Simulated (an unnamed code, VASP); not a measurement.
**CO2 in two plane-wave programs**

One calculation is typed for both programs; each brings its own data sets. How far apart do they land? Of the first pair: The structure shown is the start of the unnamed-code relaxation below; VASP solves that cell, so the two are compared at the walk's first step.

Main program and level: unnamed code; plane waves, with VASP 6.6.1 beside it; LDA.

### 1. Set-up

Symmetry: I-42d, No. 122, tetragonal system. Conventional cell: a = 3.888 Å, b = 3.888 Å, c = 5.924 Å, α = 90.00°, β = 90.00°, γ = 90.00°. C has 4 O at 1.39 Å nearest. O has 2 C at 1.39 Å nearest. Farther neighbours and most contacts between anions are not listed.

### 2. The unnamed code: relaxation, LDA

The unnamed code runs on its default PAW (the set named soft_2) files.

The two programs are compared at the cell with which this relaxation starts, whose forces are those of its first step.

File input.yaml:

```yaml
crystal:
  lattice:
    - [-1.9438676515, 1.9438676515, 2.9619684954]
    - [1.9438676515, -1.9438676515, 2.9619684954]
    - [1.9438676515, 1.9438676515, -2.9619684954]
  atoms:
    - { symbol: C, position: [0.75, 0.25, 0.5] }
    - { symbol: C, position: [0.0, 0.0, 0.0] }
    - { symbol: O, position: [0.7059045224, 0.125, 0.0809045224] }
    - { symbol: O, position: [0.0440954776, 0.625, 0.9190954776] }
    - { symbol: O, position: [0.375, 0.2940954776, 0.4190954776] }
    - { symbol: O, position: [0.875, 0.9559045224, 0.5809045224] }
kpoints:
  mp_grid: { grid: [8, 8, 8] }
hamiltonian:
  xc: lda
scf:
  occupations: { method: fixed }
output:
  forces: true
  stress: true
  eigenvalues: true
relax:
  adjacent_minimum: "off"
  f_tol: 0.001
  max_steps: 60
  cell: { stress_tol: 0.01, fix: [volume] }
```

On the command line:

```bash
$ dft run input.yaml --threads 8 --pin off --max-ram 14336MiB --backend cpu --events-out ev --progress --plain --runs-dir out
```

Numbers of over 12 decimals in the logs are rounded to 6 here.

The log of the run:

```text
Engine: dft, x86_64-unknown-linux-gnu
Pseudopotentials: kind: paw
Pseudopotential: C, paw, valence charge 4, recommended cutoff 420 eV (normal), C.paw
Pseudopotential: O, paw, valence charge 6, recommended cutoff 420 eV (normal), O.paw
Functional definition: SPW92
  exchange = slater_x
  correlation = pw_c
Crystal: 6 atoms, lattice volume = 44.769 Å³
Basis set: ecut = 420 eV, 901 PW (Γ)
Bands: 22, of which v1, the nominal top of the filled ones, is band 16 counted from 1 (15 counted from 0)
Symmetry: 8 space group operations
Space group: I-42d (ITA 122), of the structure as read, at distance tolerance 3.6e-5 Å
k-points: 59 of 512 (time reversal used)
Non-local potential: C, projectors of the file, l = 0: 2, l = 1: 2, l = 2: 1
Non-local potential: O, projectors of the file, l = 0: 2, l = 1: 2, l = 2: 1
PAW form: soft (Blöchl's): semilocal exchange-correlation on the pseudo side does not see the compensation charge
PAW frozen core: C, regenerated for the run's functional, and the local potential with it (the file was generated under x = pbe(κ = 0.804, μ = 0.219515), c = pbe(β = 0.066725))
PAW frozen core: O, regenerated for the run's functional, and the local potential with it (the file was generated under x = pbe(κ = 0.804, μ = 0.219515), c = pbe(β = 0.066725))
PAW one-centre angular grid: C, 110 points (default); XC on 64 Gauss nodes
PAW one-centre angular grid: O, 110 points (default); XC on 64 Gauss nodes
Initial density: superposition of atomic densities (neutral atoms: chi_scale 0, normalization atom), corrected by the library's trained network
Initial wavefunctions: pseudopotential atomic-orbital guess
Functional: x = slater, c = lda
SCF iter   1: F=—  HF=-2703.101100 eV  |F-HF|=—  |Δ(HF+E_count)|=         —  Δρ=1.13e-2  dr2=4.45e-2  ethr=1.77e-3  ⟨swp⟩=4.9  Hψ=4965  notcnv=0  defer=223
preconditioner: auto → none  [insulator: Δε(μ)=7.490 eV  Ē_g=19.214 eV  n_scr=14 (ndim 8)  ℏωp=31.4 eV  f_vac=0.025  ε∞_Penn≈3.7]
SCF iter   2: F=—  HF=-2703.087040 eV  |F-HF|=—  |Δ(HF+E_count)|=   1.41e-2  Δρ=3.86e-3  dr2=3.15e-3  ethr=1.39e-4  ⟨swp⟩=2.4  Hψ=2548  notcnv=0  defer=233
SCF iter   3: F=—  HF=-2703.086223 eV  |F-HF|=—  |Δ(HF+E_count)|=   8.18e-4  Δρ=1.66e-3  dr2=6.58e-4  ethr=9.86e-6  ⟨swp⟩=2.0  Hψ=2179  notcnv=0  defer=233
SCF iter   4: F=—  HF=-2703.086073 eV  |F-HF|=—  |Δ(HF+E_count)|=   1.50e-4  Δρ=5.04e-4  dr2=2.55e-5  ethr=2.06e-6  ⟨swp⟩=2.0  Hψ=2020  notcnv=0  defer=153
SCF iter   5: F=—  HF=-2703.086067 eV  |F-HF|=—  |Δ(HF+E_count)|=   6.31e-6  Δρ=3.47e-5  dr2=1.19e-7  ethr=7.97e-8  ⟨swp⟩=2.0  Hψ=2135  notcnv=0  defer=107
SCF iter   6: F=-2703.086067 eV  HF=-2703.086067 eV  |F-HF|=1.13e-9  |Δ(HF+E_count)|=   3.67e-8  Δρ=6.52e-6  dr2=4.22e-9  ethr=3.13e-10  ⟨swp⟩=9.9  Hψ=6029  notcnv=0
SCF 1 converged in 6 iterations: F = -2703.086067 eV  dr2 = 4.22e-9
  greatest PAW one-centre occupation: 0.860 electrons in one spin orbital (limit 2), on the O atom at site 5 (counted from 0), in its partial waves of l = 0
relax step   1: F+E_penalty+E_count = -2703.08606683 eV  Δ(F+E_penalty+E_count) = +0.000e0 eV  max|allowed force component| = 2.280e-1 eV/Å  Δτ_max = 0.0000 Å  P = -4.367 GPa  Ω = 44.769 Å³  fix = [volume]  reactions: volume -4.367 GPa  (6 SCF iters, dr2 threshold 1.00e-7 eV, accepted)
[...]
relax step   2: F+E_penalty+E_count = -2703.08937974 eV  Δ(F+E_penalty+E_count) = -3.313e-3 eV  max|allowed force component| = 1.236e-1 eV/Å  Δτ_max = 0.0049 Å  P = -3.355 GPa  Ω = 44.769 Å³  energy of the carried Pulay correction = -7.583e-17 eV  fix = [volume]  reactions: volume -3.355 GPa  (5 SCF iters, dr2 threshold 6.00e-7 eV, accepted)
[...]
relax step   5: F+E_penalty+E_count = -2703.09067815 eV  Δ(F+E_penalty+E_count) = -1.061e-6 eV  max|allowed force component| = 2.717e-5 eV/Å  Δτ_max = 0.0000 Å  P = -2.197 GPa  Ω = 44.769 Å³  energy of the carried Pulay correction = +1.517e-16 eV  fix = [volume]  reactions: volume -2.197 GPa  (4 SCF iters, dr2 threshold 2.34e-9 eV, accepted)
[...]
relax step   6: F+E_penalty+E_count = -2703.09035851 eV  Δ(F+E_penalty+E_count) = +3.196e-4 eV  max|allowed force component| = 2.842e-5 eV/Å  Δτ_max = 0.0000 Å  P = -2.201 GPa  Ω = 44.769 Å³  fix = [volume]  reactions: volume -2.201 GPa  stress off target by 2.84e-2 GPa on what of the cell is left free  SCF on the basis re-selected at this cell (its energy is not comparable with the rows above)  (5 SCF iters)
[...]
relax step   7: F+E_penalty+E_count = -2703.09035133 eV  Δ(F+E_penalty+E_count) = +7.184e-6 eV  max|allowed force component| = 1.152e-5 eV/Å  Δτ_max = 0.0001 Å  P = -2.209 GPa  Ω = 44.769 Å³  energy of the carried Pulay correction = -8.243e-6 eV  fix = [volume]  reactions: volume -2.209 GPa  (3 SCF iters, dr2 threshold 2.02e-9 eV, accepted)
[...]
relax step   8: F+E_penalty+E_count = -2703.09029633 eV  Δ(F+E_penalty+E_count) = +5.499e-5 eV  max|allowed force component| = 8.248e-7 eV/Å  Δτ_max = 0.0000 Å  P = -2.210 GPa  Ω = 44.769 Å³  fix = [volume]  reactions: volume -2.210 GPa  stress off target by 3.44e-3 GPa on what of the cell is left free  SCF on the basis re-selected at this cell (its energy is not comparable with the rows above)  (4 SCF iters)
basis re-selected at this cell: Δ(F+E_penalty+E_count) = +5.499e-5 eV, ΔP = -0.000 GPa vs the last step (what re-selecting the basis moved, of the pressure what is left beyond the Pulay correction that the steps carried, after the strain that the cell walked since its last selection, with what the two solves' SCF thresholds leave and, on support functions, any second-order correction that the steps lacked; it is no m [...]
SCF converged after 4 iterations
Free energy (F): -2703.090296 eV
Harris-Foulkes:  -2703.090296 eV  (|F-HF|=9.09e-13)
Internal energy: -2703.090296 eV  (E = F + TS)
E sigma→0 (E₀):  -2703.090296 eV
Fermi energy:    5.357326 eV
--- Per-component energies (eV) ---
  E_band       = -108.794927
  E_kinetic    = 882.552041
  E_local      = -1733.660528  (includes V_loc(G=0)·N_el)
  E_nonlocal   = 254.967118
  E_hartree    = 569.729264
  E_xc         = -382.179797
  E_vxc        = -487.504926  (∫ρ·V_xc dr)
  E_paw        = -774.094161  (= ΣΔE_a)
  E_vpaw       = -164.617550  (= ΣTr[D̂ρ^β])
  E_aug_tail   = 0.010398  (compensation charges beyond the density's cutoff)
  E_ewald      = -1520.927982
  E_core_change = 0.513351  (= ΣΔE_core)
  E_smearing   = -0.000000  (= −TS)
  E_closure    = -0.000000  (closes the sum)
  Σ components = -2703.090296   (vs F -2703.090296, Δ=0.00e0)
--- Forces (eV/Å), atoms counted from 1 ---
  atom   1  C     -0.00000000    -0.00000000    -0.00000000
  atom   2  C     -0.00000000     0.00000000    -0.00000000
  atom   3  O      0.00000000     0.00000082    -0.00000000
  atom   4  O     -0.00000000    -0.00000082    -0.00000000
  atom   5  O     -0.00000082     0.00000000    -0.00000000
  atom   6  O      0.00000082     0.00000000    -0.00000000
  max |Σ_I F_I| component: 1.28e-16 eV/Å
--- Stress (GPa, compression-positive) ---
       -2.211445      -0.000000      -0.000000
        0.000000      -2.211445      -0.000000
        0.000000      -0.000000      -2.206283
  P = ⅓ Tr σ = -2.2097 GPa (-22.097 kbar)
--- Band table (eV; the first three rows and the last of 59) ---
  k-point 0: bands = [... 12 lower, 4.0426, 4.4138, 4.4138, 4.8817, 12.9519, 14.8956, 14.8956, 15.1767, ... 2 higher]
  k-point 1: bands = [... 12 lower, 4.1738, 4.1820, 4.3066, 4.7124, 13.1545, 14.8979, 15.0472, 15.5420, ... 2 higher]
  k-point 2: bands = [... 12 lower, 4.0813, 4.0881, 4.5268, 4.6598, 13.5313, 14.8840, 15.6161, 15.8614, ... 2 higher]
  k-point 58: bands = [... 12 lower, 2.4050, 2.4050, 5.3135, 5.3135, 14.3789, 14.3789, 16.4092, 16.4092, ... 2 higher]
--- Relaxed structure (6 steps of the walk, 6 accepted, 2 SCFs on fresh bases) ---
  F+E_penalty+E_count = -2703.09029633 eV   max|allowed force component| = 8.248e-7 eV/Å   (the final SCF, on the basis selected at the relaxed cell)
  cell:  # Å, volume = 44.7686 Å³
    - [-1.947257, 1.947257, 2.951668]
    - [1.947257, -1.947257, 2.951668]
    - [1.947257, 1.947257, -2.951668]
  atoms:
    - { symbol: C, position: [0.75, 0.250000, 0.500000] }
    - { symbol: C, position: [0, 0, 0] }
    - { symbol: O, position: [0.708550, 0.125000, 0.083550] }
    - { symbol: O, position: [0.041450, 0.625, 0.916450] }
    - { symbol: O, position: [0.375, 0.291450, 0.416450] }
    - { symbol: O, position: [0.875000, 0.958550, 0.583550] }
```

Run time: 5 s. Hardware: 8 threads of Intel Xeon 6975P-C (Granite Rapids), shared host; peak memory 0.54 GiB.

### 3. VASP: single point, LDA, start cell, pair 1

The same cell, functional (in two slightly different forms) and mesh now go to VASP, with its own data sets.

Lines of VASP's logs that name or quote its potential files are left out.

File INCAR:

```
SYSTEM = CO2
PREC = Accurate
ENCUT = 520
EDIFF = 1E-06
NELM = 120
ISMEAR = 0
SIGMA = 0.01
LREAL = .FALSE.
ALGO = Normal
GGA = PW92
NBANDS = 22
LORBIT = 11
LWAVE = .FALSE.
LCHARG = .FALSE.
ISIF = 2
LASPH = .TRUE.
GGA_COMPAT = .FALSE.
EFERMI = MIDGAP
KPAR = 2
```

File POSCAR:

```
CO2
1.0
   -1.9438680000      1.9438680000      2.9619680000
    1.9438680000     -1.9438680000      2.9619680000
    1.9438680000      1.9438680000     -2.9619680000
C O
2 4
Direct
    0.7500000000      0.2500000000      0.5000000000
    0.0000000000      0.0000000000      0.0000000000
    0.7059045419      0.1250000000      0.0809045419
    0.0440954581      0.6250000000      0.9190954581
    0.3750000000      0.2940954581      0.4190954581
    0.8750000000      0.9559045419      0.5809045419
```

File KPOINTS:

```
Automatic mesh
0
Gamma
8 8 8
0 0 0
```

The projector-augmented-wave data sets are C and O (LDA family, release 64).

On the command line:

```bash
$ mpirun -np 2 vasp_std
```

The log of the run:

```text
[banner, memory and clock lines left out]
running    2 mpi-ranks, on    1 nodes
 distrk:  each k-point on    1 cores,    2 groups
 distr:  one band on    1 cores,    1 groups

 POSCAR found type information on POSCAR C O
 POSCAR found :  2 types and       6 ions
|                                                                             |
|               ----> ADVICE to this user running VASP <----                  |
|                                                                             |
|     You enforced a specific xc type in the INCAR file but a different       |
|     [... a line on the potential file left out ...]
|     I HOPE YOU KNOW WHAT YOU ARE DOING!                                     |
|                                                                             |

 LDA part: xc-table for (Slater(with rela. corr.)+PW92), standard interpolation
 POSCAR, INCAR and KPOINTS ok, starting setup
 FFT: planning ... GRIDC
 FFT: planning ... GRID_SOFT
 FFT: planning ... GRID
 WAVECAR not read
 entering main loop
       N       E                     dE             d eps       ncg     rms          rms(c)
DAV:   1     0.160019809932E+03    0.16002E+03   -0.19087E+04  2596   0.146E+03
DAV:   2    -0.449778703027E+02   -0.20500E+03   -0.19814E+03  3398   0.322E+02
DAV:   3    -0.523127393370E+02   -0.73349E+01   -0.73011E+01  3298   0.620E+01
DAV:   4    -0.523814724329E+02   -0.68733E-01   -0.68651E-01  3190   0.681E+00
DAV:   5    -0.523825579923E+02   -0.10856E-02   -0.10853E-02  3280   0.821E-01    0.130E+01
DAV:   6    -0.493251339205E+02    0.30574E+01   -0.89473E+00  3148   0.229E+01    0.515E+00
DAV:   7    -0.492270719357E+02    0.98062E-01   -0.64707E-01  3190   0.606E+00    0.280E+00
DAV:   8    -0.491767849752E+02    0.50287E-01   -0.88195E-02  2992   0.261E+00    0.497E-01
DAV:   9    -0.491731171856E+02    0.36678E-02   -0.18083E-02  3190   0.110E+00    0.194E-01
DAV:  10    -0.491728881493E+02    0.22904E-03   -0.18866E-03  3166   0.352E-01    0.567E-02
DAV:  11    -0.491728474426E+02    0.40707E-04   -0.15409E-04  3214   0.954E-02    0.187E-02
DAV:  12    -0.491728475339E+02   -0.91326E-07   -0.12829E-05  3190   0.286E-02    0.354E-03
DAV:  13    -0.491728475251E+02    0.88280E-08   -0.18874E-06  2206   0.100E-02
   1 F= -.49172848E+02 E0= -.49172848E+02  d E =0.000000E+00
```

OUTCAR, selected parts (step 3):

```text
ion  position               nearest neighbor table
   1  0.750  0.250  0.500-   4 1.39   5 1.39   6 1.39   3 1.39
   2  0.000  0.000  0.000-   3 1.39   4 1.39   5 1.39   6 1.39
   3  0.706  0.125  0.081-   2 1.39   1 1.39
   4  0.044  0.625  0.919-   1 1.39   2 1.39
   5  0.375  0.294  0.419-   1 1.39   2 1.39
   6  0.875  0.956  0.581-   1 1.39   2 1.39

  LATTYP: Found a body centered tetragonal cell.
 ALAT       =     3.8877360000
 C/A-ratio  =     1.5237495550

 Subroutine GETGRP returns: Found  8 space group operations
 (whereof  4 operations were pure point group operations)

The static configuration has the point symmetry S_4 .
 The point group associated with its full space group is D_2d.

 Found     59 irreducible k-points:

   k-points           NKPTS =     59   k-points in BZ     NKDIM =     59   number of bands    NBANDS=     22

   dimension x,y,z NGX =    30 NGY =   30 NGZ =   30
   dimension x,y,z NGXF=    60 NGYF=   60 NGZF=   60

   ENCUT  =  520.0 eV  38.22 Ry    6.18 a.u.   7.51  7.51  7.51*2*pi/ulx,y,z

   NELECT =      32.0000    total number of electrons

 k-points in reciprocal lattice and weights: Automatic mesh
   0.00000000  0.00000000  0.00000000       0.002
   0.12500000  0.00000000 -0.00000000       0.016
   0.25000000  0.00000000 -0.00000000       0.016
   0.37500000  0.00000000  0.00000000       0.016
   0.50000000  0.00000000 -0.00000000       0.008
   0.12500000  0.12500000 -0.00000000       0.016
   0.25000000  0.12500000 -0.00000000       0.031
   0.37500000  0.12500000  0.00000000       0.031
   0.50000000  0.12500000 -0.00000000       0.031
[...]
-0.37500000 -0.37500000  0.37500000       0.004
   0.50000000  0.50000000  0.50000000       0.002

 average (electrostatic) potential at core
       1 -59.0863       2 -59.0863       3 -73.2535       4 -73.2535       5 -73.2535
       6 -73.2535

 E-fermi :   6.2239

 k-point     1 :       0.0000    0.0000    0.0000
  band No.  band energies     occupation
    ...
     12       1.1428      2.00000
     13       1.1428      2.00000
     14       1.5670      2.00000
     15       1.5670      2.00000
     16       2.0127      2.00000
     17       9.9606      0.00000
     18      11.9153      0.00000
     19      11.9153      0.00000
     20      12.1724      0.00000
     21      14.7193      0.00000
    ...

 k-point     2 :       0.1250    0.0000   -0.0000
  band No.  band energies     occupation
    ...
     12       0.9777      2.00000
     13       1.1970      2.00000
     14       1.3588      2.00000
     15       1.5747      2.00000
     16       1.8907      2.00000
     17      10.1740      0.00000
     18      11.8819      0.00000
     19      11.9520      0.00000
     20      12.4907      0.00000
     21      14.5444      0.00000
    ...

 k-point     3 :       0.2500    0.0000   -0.0000
  band No.  band energies     occupation
    ...
     12       0.1032      2.00000
     13       0.8378      2.00000
     14       1.5322      2.00000
     15       1.5894      2.00000
     16       1.9948      2.00000
     17      10.5811      0.00000
     18      11.8879      0.00000
     19      12.0280      0.00000
     20      13.0398      0.00000
     21      14.3495      0.00000
    ...

  Total       -0.6557775     -0.6557775     -0.6508389      0.0000000      0.0000000      0.0000000
  in kB      -23.4689239    -23.4689239    -23.2921838      0.0000000      0.0000000      0.0000000
  external PRESSURE =     -23.4100106 kB  Pullay stress =       0.0000000 kB

  energy-cutoff  :      520.00
  volume of cell :       44.77
      direct lattice vectors                 reciprocal lattice vectors
    -1.943868000  1.943868000  2.961968000     0.000000000  0.257219112  0.168806685
     1.943868000 -1.943868000  2.961968000     0.257219112  0.000000000  0.168806685
     1.943868000  1.943868000 -2.961968000     0.257219112  0.257219112  0.000000000

 POSITION                                       TOTAL-FORCE (eV/Angst)
 -----------------------------------------------------------------------------------
      0.00000      1.94387      1.48098        -0.000000      0.000000      0.000000
      0.00000      0.00000      0.00000        -0.000000      0.000000     -0.000000
     -0.97193      1.28647      2.22148        -0.000000      0.113888      0.000000
      2.91580      0.65740     -0.74049        -0.000000     -0.113888     -0.000000
      0.65740      0.97193      0.74049        -0.113888      0.000000     -0.000000
      1.28647      0.97193      3.70246         0.113888      0.000000      0.000000
 -----------------------------------------------------------------------------------
    total drift:                                0.000001      0.000001      0.000001

  FREE ENERGIE OF THE ION-ELECTRON SYSTEM (eV)
  ---------------------------------------------------
  free  energy   TOTEN  =       -49.1728475251 eV

  energy  without entropy=      -49.1728475251  energy(sigma->0) =      -49.17284753

 total charge
# of ion       s       p       d       tot
------------------------------------------
    1        0.785   1.600   0.000   2.385
    2        0.785   1.600   0.000   2.385
    3        1.555   3.630   0.000   5.186
    4        1.555   3.630   0.000   5.186
    5        1.555   3.630   0.000   5.186
    6        1.555   3.630   0.000   5.186
--------------------------------------------------
tot          7.792  17.720   0.000  25.512

[... 3 further parts left out ...]
```

The run ends at a pressure of -2.34 GPa, with forces up to 0.11 eV/Å.

### 4. Side by side

Known differences besides the potentials themselves: fixed occupations in the unnamed code, narrow Gaussian smearing in VASP; the cutoff is 420 eV in the unnamed code and 520 eV in VASP; VASP's log shows a relativistic correction to its local exchange, the unnamed code's none. Total energies have different zeros and are not compared.

Forces (eV/Å; atoms numbered as in POSCAR):

| atom | unnamed code x, y, z | VASP x, y, z |
| --- | --- | --- |
| C1 | 0.000, 0.000, 0.000 | 0.000, 0.000, 0.000 |
| C2 | 0.000, 0.000, 0.000 | 0.000, 0.000, 0.000 |
| O3 | 0.000, 0.228, 0.000 | 0.000, 0.114, 0.000 |
| O4 | 0.000, -0.228, 0.000 | 0.000, -0.114, 0.000 |
| O5 | -0.228, 0.000, 0.000 | -0.114, 0.000, 0.000 |
| O6 | 0.228, 0.000, 0.000 | 0.114, 0.000, 0.000 |

The forces differ by 54 meV/Å r.m.s., which is 100.2 % of the r.m.s. force of 0.054 eV/Å (both taken over all components).

### 5. The unnamed code: relaxation, LDA

This run makes the geometry at which the two programs are then compared.

The structure compared here is the end of the unnamed-code relaxation.

This is the run of step 2 again, met here at its other cell.

[end of part 1 of 2]

[Lines on the potential files, build, host, timing and source positions are cut from VASP's logs without a mark.]

[Logs are printed without paths, hosts, clocks, repeated set-up lines and the standing remarks that a program may print on its own settings, such as how far it seeks lower states.]

[Hosts, paths, dates, database ids (printed as entryN), source tags and the programs' standing remarks are cut or masked in the printed files.]

[VASP runs that did not converge can be left out without a line of their own.]
